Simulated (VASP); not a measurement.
# AlCr2C: accuracy against cost in the SCF threshold and number of MPI ranks, part 2 of 3

A convergence test on AlCr2C: the SCF threshold and number of MPI ranks. The series runs use PBE. The start is a computed cell from the Materials Project.

VASP 6.6.1; PBE, spin-polarised from a ferromagnetic start; plane waves and PAW (Al, Cr_pv, C).

Still holding for the runs below: The k-mesh is coarse for a metal.

So far. Step 2 (SCF threshold: EDIFF = 0.01): The series starts at -8.1839 eV an atom and 2.30 GPa, after 14 cycles in 21 s. Step 3 (SCF threshold: EDIFF = 0.001): Against the run before the energy moves by -0.11 meV an atom and the pressure by +1.03 GPa, after 16 cycles in 25 s.

## Step 4: SCF threshold: EDIFF = 1E-04

Contents of INCAR:

```
SYSTEM = AlCr2C
PREC = Accurate
ENCUT = 520
EDIFF = 1E-04
NELM = 100
ISMEAR = -1
SIGMA = 0.05
LREAL = .FALSE.
ALGO = Normal
GGA = PE
NBANDS = 50
ISPIN = 2
MAGMOM = 0 0 3 3 3 3 0 0
LASPH = .TRUE.
LMAXMIX = 4
LORBIT = 11
LWAVE = .FALSE.
LCHARG = .FALSE.
KPAR = 8
ISIF = 2
```

Contents of POSCAR:

```
AlCr2C
1.0
    2.8251010646      0.0000000000      0.0000000000
   -1.4125505323      2.4466092902      0.0000000000
    0.0000000000      0.0000000000     12.6013736800
Al Cr C
2 4 2
Direct
    0.6666666700      0.3333333300      0.2500000000
    0.3333333300      0.6666666700      0.7500000000
    0.3333333300      0.6666666700      0.4149411600
    0.6666666700      0.3333333300      0.9149411600
    0.6666666700      0.3333333300      0.5850588400
    0.3333333300      0.6666666700      0.0850588400
    0.0000000000      0.0000000000      0.5000000000
    0.0000000000      0.0000000000      0.0000000000
```

Contents of KPOINTS:

```
Automatic mesh
0
Gamma
8 8 2
0 0 0
```

PAW data sets: Al, Cr_pv and C (PBE family, release 64).

On the command line:

```bash
> mpirun -np 8 vasp_std
```

Log:

```text
[... set-up lines as in an earlier step ...]
 entering main loop
       N       E                     dE             d eps       ncg     rms          rms(c)
[... 10 cycles as in an earlier step ...]
DAV:  11    -0.654312164852E+02   -0.95279E-01   -0.33711E-02  4974   0.891E-01    0.126E+00
DAV:  12    -0.654707174828E+02   -0.39501E-01   -0.22460E-02  5282   0.872E-01    0.946E-01
DAV:  13    -0.654906496830E+02   -0.19932E-01   -0.22442E-02  5168   0.882E-01    0.582E-01
DAV:  14    -0.654984525685E+02   -0.78029E-02   -0.10329E-02  5060   0.555E-01    0.261E-01
DAV:  15    -0.654998491373E+02   -0.13966E-02   -0.19748E-03  4876   0.229E-01    0.159E-01
DAV:  16    -0.655002835424E+02   -0.43441E-03   -0.88639E-04  4770   0.172E-01    0.875E-02
DAV:  17    -0.655004137797E+02   -0.13024E-03   -0.23797E-04  3786   0.915E-02    0.432E-02
DAV:  18    -0.655004745649E+02   -0.60785E-04   -0.11734E-04  2854   0.675E-02
   1 F= -.65500475E+02 E0= -.65471736E+02  d E =-.574763E-01  mag=     0.0917
```

It took 29 s on 8 MPI ranks of Intel Xeon 6975P-C (Granite Rapids), shared host; peak memory 2.7 GiB; 3.3 min of CPU time.

Parts of OUTCAR (step 4):

```text
  Total        1.8664264      1.8664264      2.4871257      0.0000000      0.0000000     -0.0000000
  in kB       34.3324626     34.3324626     45.7500758      0.0000000      0.0000000     -0.0000000
  external PRESSURE =      38.1383337 kB  Pullay stress =       0.0000000 kB

 POSITION                                       TOTAL-FORCE (eV/Angst)
 -----------------------------------------------------------------------------------
      1.41255      0.81554      3.15034         0.000000     -0.000000      0.000000
     -0.00000      1.63107      9.45103         0.000000     -0.000000      0.000000
     -0.00000      1.63107      5.22883         0.000000      0.000000     -0.055945
      1.41255      0.81554     11.52952        -0.000000     -0.000000     -0.055945
      1.41255      0.81554      7.37255        -0.000000     -0.000000      0.055945
     -0.00000      1.63107      1.07186         0.000000      0.000000      0.055945
      0.00000      0.00000      6.30069         0.000000     -0.000000      0.000000
      0.00000      0.00000      0.00000         0.000000     -0.000000      0.000000
 -----------------------------------------------------------------------------------
    total drift:                               -0.000008      0.000005     -0.000000

  FREE ENERGIE OF THE ION-ELECTRON SYSTEM (eV)
  ---------------------------------------------------
  free  energy   TOTEN  =       -65.5004745649 eV

  energy  without entropy=      -65.4429982867  energy(sigma->0) =      -65.47173643

 magnetization (x)
# of ion       s       p       d       tot
------------------------------------------
    1       -0.000  -0.000   0.000  -0.001
    2       -0.000  -0.000   0.000  -0.001
    3        0.000   0.000   0.031   0.031
    4        0.000   0.000   0.031   0.031
    5        0.000   0.000   0.031   0.031
    6        0.000   0.000   0.031   0.031
    7       -0.000  -0.003   0.000  -0.003
    8       -0.000  -0.003   0.000  -0.003
--------------------------------------------------
tot         -0.001  -0.005   0.124   0.118

[... 2 parts as in an earlier step ...]

[... 1 further part left out ...]
[key lines of the parts left out:]
E-fermi :  10.1924
```

Against the run before the energy moves by +0.01 meV an atom and the pressure by +0.48 GPa, after 18 cycles in 29 s.

## Step 5: SCF threshold: EDIFF = 1E-05

INCAR: that of step 4 with these lines changed.

```diff
@@ -3,3 +3,3 @@
 ENCUT = 520
-EDIFF = 1E-04
+EDIFF = 1E-05
 NELM = 100
```

POSCAR is that of step 4.

KPOINTS is that of step 4.

On the command line:

```bash
> mpirun -np 8 vasp_std
```

Log:

```text
[... set-up lines as in an earlier step ...]
 entering main loop
       N       E                     dE             d eps       ncg     rms          rms(c)
[... 13 cycles as in an earlier step ...]
DAV:  14    -0.654984527065E+02   -0.78030E-02   -0.10330E-02  5188   0.555E-01    0.261E-01
DAV:  15    -0.654998498380E+02   -0.13971E-02   -0.19799E-03  5126   0.228E-01    0.159E-01
DAV:  16    -0.655002838464E+02   -0.43401E-03   -0.87467E-04  5094   0.168E-01    0.874E-02
DAV:  17    -0.655004146806E+02   -0.13083E-03   -0.23353E-04  4780   0.867E-02    0.432E-02
DAV:  18    -0.655004763775E+02   -0.61697E-04   -0.11574E-04  4588   0.618E-02    0.279E-02
DAV:  19    -0.655005110233E+02   -0.34646E-04   -0.78463E-05  4674   0.499E-02    0.200E-02
DAV:  20    -0.655005282108E+02   -0.17187E-04   -0.38012E-05  4082   0.335E-02    0.147E-02
DAV:  21    -0.655005431945E+02   -0.14984E-04   -0.12228E-04  4628   0.663E-02    0.789E-03
DAV:  22    -0.655005476782E+02   -0.44837E-05   -0.18577E-05  3384   0.225E-02
   1 F= -.65500548E+02 E0= -.65471640E+02  d E =-.578156E-01  mag=     0.0033
```

Wall time 34 s (8 MPI ranks); peak memory 2.7 GiB; 3.9 min of CPU time.

Parts of OUTCAR (step 5):

```text
  Total        1.8169640      1.8169640      2.4227350      0.0000000      0.0000000     -0.0000000
  in kB       33.4226141     33.4226141     44.5656238      0.0000000      0.0000000     -0.0000000
  external PRESSURE =      37.1369507 kB  Pullay stress =       0.0000000 kB

 POSITION                                       TOTAL-FORCE (eV/Angst)
 -----------------------------------------------------------------------------------
      1.41255      0.81554      3.15034         0.000000      0.000000      0.000000
     -0.00000      1.63107      9.45103         0.000000      0.000000      0.000000
     -0.00000      1.63107      5.22883        -0.000000     -0.000000     -0.056373
      1.41255      0.81554     11.52952         0.000000      0.000000     -0.056373
      1.41255      0.81554      7.37255         0.000000      0.000000      0.056373
     -0.00000      1.63107      1.07186        -0.000000     -0.000000      0.056373
      0.00000      0.00000      6.30069         0.000000      0.000000      0.000000
      0.00000      0.00000      0.00000         0.000000      0.000000      0.000000
 -----------------------------------------------------------------------------------
    total drift:                               -0.000008      0.000005     -0.000000

  FREE ENERGIE OF THE ION-ELECTRON SYSTEM (eV)
  ---------------------------------------------------
  free  energy   TOTEN  =       -65.5005476782 eV

  energy  without entropy=      -65.4427321064  energy(sigma->0) =      -65.47163989

 magnetization (x)
# of ion       s       p       d       tot
------------------------------------------
    1       -0.000  -0.000   0.000  -0.000
    2       -0.000  -0.000   0.000  -0.000
    3        0.000   0.000   0.003   0.003
    4        0.000   0.000   0.003   0.003
    5        0.000   0.000   0.003   0.003
    6        0.000   0.000   0.003   0.003
    7       -0.000  -0.000   0.000  -0.000
    8       -0.000  -0.000   0.000  -0.000
--------------------------------------------------
tot         -0.000  -0.000   0.012   0.011

[... 2 parts as in an earlier step ...]

[... 1 further part left out ...]
[key lines of the parts left out:]
E-fermi :  10.1937
```

Against the run before the energy moves by +0.01 meV an atom and the pressure by -0.10 GPa, after 22 cycles in 34 s.

## Step 6: SCF threshold: EDIFF = 1E-06

INCAR: that of step 5 with these lines changed.

```diff
@@ -3,3 +3,3 @@
 ENCUT = 520
-EDIFF = 1E-05
+EDIFF = 1E-06
 NELM = 100
```

POSCAR is that of step 5.

KPOINTS is that of step 5.

On the command line:

```bash
> mpirun -np 8 vasp_std
```

Log:

```text
[... set-up lines as in an earlier step ...]
 entering main loop
       N       E                     dE             d eps       ncg     rms          rms(c)
[... 16 cycles as in an earlier step ...]
DAV:  17    -0.655004146935E+02   -0.13085E-03   -0.23366E-04  4814   0.867E-02    0.432E-02
DAV:  18    -0.655004764894E+02   -0.61796E-04   -0.11657E-04  5028   0.617E-02    0.279E-02
DAV:  19    -0.655005111035E+02   -0.34614E-04   -0.77270E-05  5048   0.480E-02    0.201E-02
DAV:  20    -0.655005283139E+02   -0.17210E-04   -0.37838E-05  4986   0.322E-02    0.148E-02
DAV:  21    -0.655005432280E+02   -0.14914E-04   -0.13042E-04  4888   0.679E-02    0.916E-03
DAV:  22    -0.655005477980E+02   -0.45700E-05   -0.17307E-05  4596   0.210E-02    0.498E-03
DAV:  23    -0.655005484456E+02   -0.64761E-06   -0.46662E-06  4556   0.129E-02
   1 F= -.65500548E+02 E0= -.65471640E+02  d E =-.578166E-01  mag=     0.0010
```

It took 37 s on 8 MPI ranks; peak memory 2.7 GiB.

From OUTCAR (step 6):

```text
  Total        1.8241125      1.8241125      2.4318844     -0.0000000      0.0000000      0.0000000
  in kB       33.5541078     33.5541078     44.7339250     -0.0000000      0.0000000      0.0000000
  external PRESSURE =      37.2807135 kB  Pullay stress =       0.0000000 kB

 POSITION                                       TOTAL-FORCE (eV/Angst)
 -----------------------------------------------------------------------------------
      1.41255      0.81554      3.15034         0.000000     -0.000000      0.000000
     -0.00000      1.63107      9.45103         0.000000     -0.000000      0.000000
     -0.00000      1.63107      5.22883        -0.000000      0.000000     -0.055965
      1.41255      0.81554     11.52952         0.000000     -0.000000     -0.055965
      1.41255      0.81554      7.37255         0.000000     -0.000000      0.055965
     -0.00000      1.63107      1.07186        -0.000000      0.000000      0.055965
      0.00000      0.00000      6.30069         0.000000      0.000000      0.000000
      0.00000      0.00000      0.00000         0.000000      0.000000      0.000000
 -----------------------------------------------------------------------------------
    total drift:                               -0.000008      0.000005     -0.000000

  FREE ENERGIE OF THE ION-ELECTRON SYSTEM (eV)
  ---------------------------------------------------
  free  energy   TOTEN  =       -65.5005484456 eV

  energy  without entropy=      -65.4427318227  energy(sigma->0) =      -65.47164013

 magnetization (x)
# of ion       s       p       d       tot
------------------------------------------
    1       -0.000  -0.000   0.000  -0.000
    2       -0.000  -0.000   0.000  -0.000
    3        0.000   0.000   0.001   0.001
    4        0.000   0.000   0.001   0.001
    5        0.000   0.000   0.001   0.001
    6        0.000   0.000   0.001   0.001
    7       -0.000  -0.000   0.000  -0.000
    8       -0.000  -0.000   0.000  -0.000
--------------------------------------------------
tot         -0.000  -0.000   0.003   0.003

[... 2 parts as in an earlier step ...]

[... 1 further part left out ...]
[key lines of the parts left out:]
E-fermi :  10.1937
```

Against the run before the energy stays within 0.01 meV an atom; the pressure moves by +0.01 GPa, after 23 cycles in 37 s.

## Step 7: SCF threshold: EDIFF = 1E-08

INCAR: that of step 6 with these lines changed.

```diff
@@ -3,3 +3,3 @@
 ENCUT = 520
-EDIFF = 1E-06
+EDIFF = 1E-08
 NELM = 100
```

POSCAR is that of step 6.

KPOINTS is that of step 6.

On the command line:

```bash
> mpirun -np 8 vasp_std
```

Log:

```text
[... set-up lines as in an earlier step ...]
 entering main loop
       N       E                     dE             d eps       ncg     rms          rms(c)
[... 18 cycles as in an earlier step ...]
DAV:  19    -0.655005111044E+02   -0.34615E-04   -0.77281E-05  5096   0.480E-02    0.201E-02
DAV:  20    -0.655005283167E+02   -0.17212E-04   -0.37853E-05  5064   0.322E-02    0.148E-02
DAV:  21    -0.655005432327E+02   -0.14916E-04   -0.13115E-04  4862   0.680E-02    0.919E-03
DAV:  22    -0.655005478163E+02   -0.45836E-05   -0.17360E-05  4828   0.211E-02    0.497E-03
DAV:  23    -0.655005484543E+02   -0.63800E-06   -0.46371E-06  5152   0.126E-02    0.144E-03
DAV:  24    -0.655005486393E+02   -0.18500E-06   -0.95431E-07  5086   0.451E-03    0.618E-04
DAV:  25    -0.655005486752E+02   -0.35895E-07   -0.10950E-07  4930   0.186E-03    0.283E-04
DAV:  26    -0.655005486933E+02   -0.18095E-07   -0.41383E-08  4228   0.146E-03    0.175E-04
DAV:  27    -0.655005486906E+02    0.27330E-08   -0.16962E-09  2752   0.221E-04
   1 F= -.65500549E+02 E0= -.65471640E+02  d E =-.578172E-01  mag=     0.0001
```

Wall time 41 s (8 MPI ranks); peak memory 2.7 GiB; 4.8 min of CPU time.

From OUTCAR (step 7):

```text
  Total        1.8273799      1.8273799      2.4345030      0.0000000      0.0000000      0.0000000
  in kB       33.6142105     33.6142105     44.7820948      0.0000000      0.0000000      0.0000000
  external PRESSURE =      37.3368386 kB  Pullay stress =       0.0000000 kB

 POSITION                                       TOTAL-FORCE (eV/Angst)
 -----------------------------------------------------------------------------------
      1.41255      0.81554      3.15034         0.000000      0.000000      0.000000
     -0.00000      1.63107      9.45103         0.000000      0.000000      0.000000
     -0.00000      1.63107      5.22883        -0.000000     -0.000000     -0.055936
      1.41255      0.81554     11.52952        -0.000000      0.000000     -0.055936
      1.41255      0.81554      7.37255        -0.000000      0.000000      0.055936
     -0.00000      1.63107      1.07186         0.000000     -0.000000      0.055936
      0.00000      0.00000      6.30069         0.000000      0.000000      0.000000
      0.00000      0.00000      0.00000         0.000000      0.000000      0.000000
 -----------------------------------------------------------------------------------
    total drift:                               -0.000008      0.000005     -0.000000

  FREE ENERGIE OF THE ION-ELECTRON SYSTEM (eV)
  ---------------------------------------------------
  free  energy   TOTEN  =       -65.5005486906 eV

  energy  without entropy=      -65.4427314661  energy(sigma->0) =      -65.47164008

 magnetization (x)
# of ion       s       p       d       tot
------------------------------------------
    1       -0.000  -0.000   0.000  -0.000
    2       -0.000  -0.000   0.000  -0.000
    3        0.000   0.000   0.000   0.000
    4        0.000   0.000   0.000   0.000
    5        0.000   0.000   0.000   0.000
    6        0.000   0.000   0.000   0.000
    7       -0.000  -0.000   0.000  -0.000
    8       -0.000  -0.000   0.000  -0.000
--------------------------------------------------
tot         -0.000  -0.000   0.000   0.000

[... 2 parts as in an earlier step ...]

[... 1 further part left out ...]
[key lines of the parts left out:]
E-fermi :  10.1936
```

Against the run before the energy stays within 0.01 meV an atom; the pressure moves by +0.01 GPa, after 27 cycles in 41 s.

## Step 8: The SCF threshold series as a table

This step: convergence of PBE results with the threshold; plane waves and PAW (VASP 6.6.1).

This step runs nothing: it gathers the runs above.

Differences are taken from the run with EDIFF = 1E-08. Results of the series, by row:

| setting | status | energy less the reference (meV/atom) | pressure (GPa) | largest force difference (meV/Å) | moment (μB) | SCF cycles | wall time (s) |
| --- | --- | --- | --- | --- | --- | --- | --- |
| EDIFF = 0.01 | converged | 0.08961 | 2.302 | 2.502 | 0.3847 | 14 | 21 |
| EDIFF = 0.001 | converged | -0.02297 | 3.333 | 0.3 | 0.1715 | 16 | 25 |
| EDIFF = 1E-04 | converged | -0.01204 | 3.814 | 0.009 | 0.0917 | 18 | 29 |
| EDIFF = 1E-05 | converged | 2.38e-5 | 3.714 | 0.437 | 0.0033 | 22 | 34 |
| EDIFF = 1E-06 | converged | -6.25e-6 | 3.728 | 0.029 | 0.001 | 23 | 37 |
| EDIFF = 1E-08 | converged | 0 | 3.734 | 0 | 1.00e-4 | 27 | 41 |

(Part 2 of 3 ends here.)

[Lines on the potential files, build, host, timing and source positions are cut from VASP's logs without a mark.]

[Logs are printed without paths, hosts, clocks, repeated set-up lines and the standing remarks that a program may print on its own settings, such as how far it seeks lower states.]

[Hosts, paths, dates, database ids (printed as entryN), source tags and the programs' standing remarks are cut or masked in the printed files.]

[A measured line is paired with the nearest computed mode of its activity, which favours agreement.]

[In band tables of VASP the shares of atoms and orbitals are scaled to a sum of 1 inside the atoms' spheres.]
